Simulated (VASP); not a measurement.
# Si (I4/mmm) in VASP: single point with PBE

Aim: the single point of Si with PBE.

All numbers are computed with VASP 6.6.1; they aren't measurements. Logs are shortened: lines on timing, memory, paths and dates and some standing lists are left out, and cuts for length are marked.

### 1 The cell of the first run

Symmetry: I4/mmm, No. 139, tetragonal system. Conventional cell: a = 6.651 Å, b = 6.651 Å, c = 3.845 Å, α = 90.00°, β = 90.00°, γ = 90.00°. Si (site symmetry m2m) has 4 Si at 2.34 to 2.38 Å within 3.1 Å.

### 2 Single point, PBE

Input file INCAR:

```
PREC = Accurate
ENCUT = 520
EDIFF = 1E-6
ISMEAR = 0
SIGMA = 0.1
LREAL = Auto
LASPH = T
NELM = 100
ALGO = Normal
ISIF = 2
LWAVE = F
LCHARG = T
GGA = PE
LELF = T
LVHAR = T
ISYM = 0
NBANDS = 46
```

Input file KPOINTS:

```
Automatic mesh
0
Gamma
  4 4 4
  0.5 0.5 0.5
```

Input file POSCAR:

```
Si
1.0
    6.6508885800      0.0000000000      3.8447713200
   -6.6508885800      0.0000000000      3.8447713200
    0.0000000000     -6.6508885800     -3.8447713200
Si
16
Direct
    0.2500000000      0.5711989400      0.3211989400
    0.0000000000      0.8211989400      0.8211989400
    0.7500000000      0.0711989400      0.3211989400
    0.5000000000      0.3211989400      0.8211989400
    0.5000000000      0.6788010600      0.1788010600
    0.2500000000      0.9288010600      0.6788010600
    0.0000000000      0.1788010600      0.1788010600
    0.7500000000      0.4288010600      0.6788010600
    0.8211989400      1.0000000000      0.8211989400
    0.5711989400      0.2500000000      0.3211989400
    0.3211989400      0.5000000000      0.8211989400
    0.0711989400      0.7500000000      0.3211989400
    0.1788010600      1.0000000000      0.1788010600
    0.9288010600      0.2500000000      0.6788010600
    0.6788010600      0.5000000000      0.1788010600
    0.4288010600      0.7500000000      0.6788010600
```

Potentials or basis: VASP PAW PBE potentials, release 64 (Si).

On the command line:

```console
$ cat potpaw_PBE.64/Si/POTCAR > POTCAR
$ mpirun -np 1 vasp_std > vasp.out
```

OUTCAR:

```text
PREC = Accurate
   ENCUT = 520
   EDIFF = 1E-6
   ISMEAR = 0
   LREAL = Auto
   LASPH = T
   NELM = 100
   ISIF = 2
   GGA = PE
   ISYM = 0

 ion  position               nearest neighbor table
   1  0.250  0.571  0.321-   5 2.34   7 2.34  12 2.38  16 2.38
   2  0.000  0.821  0.821-   6 2.34   8 2.34   9 2.38  13 2.38
   3  0.750  0.071  0.321-   5 2.34   7 2.34  10 2.38  14 2.38
   4  0.500  0.321  0.821-   6 2.34   8 2.34  11 2.38  15 2.38
   5  0.500  0.679  0.179-   1 2.34   3 2.34  11 2.38  15 2.38
   6  0.250  0.929  0.679-   2 2.34   4 2.34  12 2.38  16 2.38
[... 8 lines left out ...]
  15  0.679  0.500  0.179-  10 2.34  12 2.34   4 2.38   5 2.38
  16  0.429  0.750  0.679-   9 2.34  11 2.34   1 2.38   6 2.38

IMPORTANT INFORMATION: All symmetrisations will be switched off!
NOSYMM: (Re-)initialisation of all symmetry stuff for point group C_1.

----------------------------------------------------------------------------------------

                                     Primitive cell

  volume of cell :     340.1417

  direct lattice vectors                    reciprocal lattice vectors
     6.650888580  0.000000000  3.844771320     0.075177925 -0.075177925  0.130046746
    -6.650888580  0.000000000  3.844771320    -0.075177925 -0.075177925  0.130046746
     0.000000000 -6.650888580 -3.844771320     0.000000000 -0.150355849  0.000000000

  length of vectors
     7.682225290  7.682225290  7.682225290     0.167974989  0.167974989  0.150355849

  position of ions in fractional coordinates (direct lattice)
     0.250000000  0.571198940  0.321198940
     0.000000000  0.821198940  0.821198940
     0.750000000  0.071198940  0.321198940
     0.500000000  0.321198940  0.821198940
     0.500000000  0.678801060  0.178801060
     0.250000000  0.928801060  0.678801060
[... 8 lines left out ...]
     0.678801060  0.500000000  0.178801060
     0.428801060  0.750000000  0.678801060

  ion indices of the primitive-cell ions
   primitive index   ion index
                 1           1
                 2           2
                 3           3
                 4           4
                 5           5
                 6           6
[... 8 lines left out ...]
                15          15
                16          16

----------------------------------------------------------------------------------------

 KPOINTS: Automatic mesh

Automatic generation of k-mesh.
 Grid dimensions read from file:
 generate k-points for:    4    4    4

[... 68 lines left out ...]
   NFREE  =      0    steps in history (QN), initial steepest desc. (CG)
   ISIF   =      2    stress and relaxation
   ISYM   =      0    0-nonsym 1-usesym 2-fastsym
   POTIM  = 0.5000    time-step for ionic-motion
   TEBEG  =    0.0;   TEEND  =   0.0 temperature during run
   PSTRESS=    0.0 pullay stress
   NELECT =      64.0000    total number of electrons
   NUPDOWN=      -1.0000    fix difference up-down
   EMIN   =  10.00;   EMAX   =-10.00  energy-range for DOS
   EFERMI =   0.00;   METHOD = LEGACY
   ISMEAR =     0;   SIGMA  =   0.10  broadening in eV -4-tet -1-fermi 0-gaus
   EFERMI_NEDOS =   21; number of points for ismear=-14 and -15
   IALGO  =     38    algorithm
   IMIX   =      4    mixing-type and parameters
     AMIX     =   0.40;   BMIX     =  1.00
     AMIX_MAG =   1.60;   BMIX_MAG =  1.00
  volume/ion in A,a.u.               =      21.26       143.46
  Fermi-wavevector in a.u.,A,eV,Ry     =   0.938098  1.772748 11.973506  0.880028
  Thomas-Fermi vector in A             =   2.065276
   LORBIT       =      0    0 simple, 1 ext, 2 COOP (PROOUT), +10 PAW based schemes
   GGA     = PE    functional components
   LHFCALC =     F    Hartree Fock is set to
   AEXX    =    0.0000 exact exchange contribution
   IVDW    =     0    specifies the selected vdW correction
   LEPSILON=     F    determine dielectric tensor
   LRPA    =     F    only Hartree local field effects (RPA)
 non-spin polarized calculation
 Gauss-broadening in eV      SIGMA  =   0.10
  energy-cutoff  :      520.00
  volume of cell :      340.14
 maximum number of plane-waves:      9174
 NGX is ok and might be reduce to    60
   NGX = 29   NGY = 29   NGZ = 29

 number of electron      63.9999997 magnetization

 Free energy of the ion-electron system (eV)
  ---------------------------------------------------
  ext. energy  EPLUGINS =         0.00000000
  ---------------------------------------------------
  free energy    TOTEN  =       -85.16809035 eV

  energy without entropy =      -85.16808017  energy(sigma->0) =      -85.16808526

 E-fermi :   5.5712     XC(G=0):  -9.0827

 val. band max:        5.3158744331   @ k =   0.1250  -0.1250   0.1250
 cond. band min:       5.8135572296   @ k =  -0.3750  -0.3750   0.3750
 fundamental gap:      0.4976827965
 Fermi energy:         5.5712313512

 k-point     1 :       0.1250    0.1250    0.1250
  band No.  band energies     occupation
      1      -6.2969      2.00000
      2      -5.0185      2.00000
      3      -4.8512      2.00000
      4      -4.8512      2.00000
      5      -4.0806      2.00000
      6      -3.0842      2.00000
[... 1117 lines left out ...]
     43       8.5620      0.00000
     44       8.7453      0.00000

 [... further k-points ...]

 [bands above 44 left out]

------------------------ aborting loop because EDIFF is reached ----------------------------------------

  FORCE on cell =-STRESS in cart. coord.  units (eV):
  Direction    XX          YY          ZZ          XY          YZ          ZX
  --------------------------------------------------------------------------------------
  -------------------------------------------------------------------------------------
  Total        2.7891172      2.7891251      2.6705865      0.0000035      0.0000003     -0.0000018
  in kB       13.1376443     13.1376814     12.5793260      0.0000167      0.0000013     -0.0000086
  external PRESSURE =      12.9515506 kB  Pullay stress =       0.0000000 kB

 VOLUME and BASIS-vectors are now :
 -----------------------------------------------------------------------------
  energy-cutoff  :      520.00
  volume of cell :      340.14
      direct lattice vectors                 reciprocal lattice vectors
     6.650888580  0.000000000  3.844771320     0.075177925 -0.075177925  0.130046746
    -6.650888580  0.000000000  3.844771320    -0.075177925 -0.075177925  0.130046746
     0.000000000 -6.650888580 -3.844771320     0.000000000 -0.150355849  0.000000000

 POSITION                                       TOTAL-FORCE (eV/Angst)
 -----------------------------------------------------------------------------------
     -2.13626     -2.13626      1.92239        -0.000895     -0.000894     -0.000000
     -5.46170     -5.46170      0.00000        -0.000894     -0.000894      0.000001
      4.51463     -2.13626      1.92239        -0.000894     -0.000895      0.000001
      1.18919     -5.46170      0.00000        -0.000894     -0.000894      0.000000
     -1.18919     -1.18919      3.84477         0.000893      0.000893     -0.000000
     -4.51463     -4.51463      1.92239         0.000895      0.000895      0.000000
[... 8 lines left out ...]
      1.18919     -1.18919      3.84477        -0.000894      0.000894     -0.000000
     -2.13626     -4.51463      1.92239        -0.000896      0.000895      0.000001
 -----------------------------------------------------------------------------------
    total drift:                               -0.000001     -0.000000     -0.000000

  FREE ENERGIE OF THE ION-ELECTRON SYSTEM (eV)
  ---------------------------------------------------
  free  energy   TOTEN  =       -85.1680903463 eV

  energy  without entropy=      -85.1680801668  energy(sigma->0) =      -85.16808526
```

OSZICAR:

```text
N       E                     dE             d eps       ncg     rms          rms(c)
DAV:   1     0.157861812989E+03    0.15786E+03   -0.24132E+04  2944   0.114E+03
DAV:   2    -0.729956859322E+02   -0.23086E+03   -0.21651E+03  3648   0.167E+02
DAV:   3    -0.865622640681E+02   -0.13567E+02   -0.13268E+02  3776   0.367E+01
DAV:   4    -0.868785285416E+02   -0.31626E+00   -0.31449E+00  3752   0.682E+00
DAV:   5    -0.868881480396E+02   -0.96195E-02   -0.96059E-02  3684   0.114E+00    0.137E+01
DAV:   6    -0.856651417593E+02    0.12230E+01   -0.80183E-01  3410   0.257E+00    0.831E+00
DAV:   7    -0.851543263869E+02    0.51082E+00   -0.14346E+00  3478   0.348E+00    0.671E-01
DAV:   8    -0.851635780641E+02   -0.92517E-02   -0.12227E-01  3380   0.119E+00    0.333E-01
DAV:   9    -0.851673122057E+02   -0.37341E-02   -0.83255E-03  3678   0.345E-01    0.204E-01
DAV:  10    -0.851678212241E+02   -0.50902E-03   -0.17330E-03  3464   0.132E-01    0.728E-02
DAV:  11    -0.851680860517E+02   -0.26483E-03   -0.49348E-04  3400   0.812E-02    0.158E-02
DAV:  12    -0.851680885494E+02   -0.24977E-05   -0.12851E-05  3978   0.130E-02    0.909E-03
DAV:  13    -0.851680912673E+02   -0.27179E-05   -0.46448E-06  3460   0.748E-03    0.397E-03
DAV:  14    -0.851680903463E+02    0.92097E-06   -0.36376E-07  2066   0.215E-03
   1 F= -.85168090E+02 E0= -.85168085E+02  d E =-.101795E-04
```

Run time: 19 min. Hardware: 1 thread of AMD EPYC 7R13 (Zen 3), shared host; peak memory 0.59 GiB.

Results:

| Property | Result |
| --- | --- |
| Free energy | -85.1681 eV |
| Pressure | 1.3 GPa |
| Band gap on the k mesh | 0.50 eV |

A k mesh can miss the band edges.
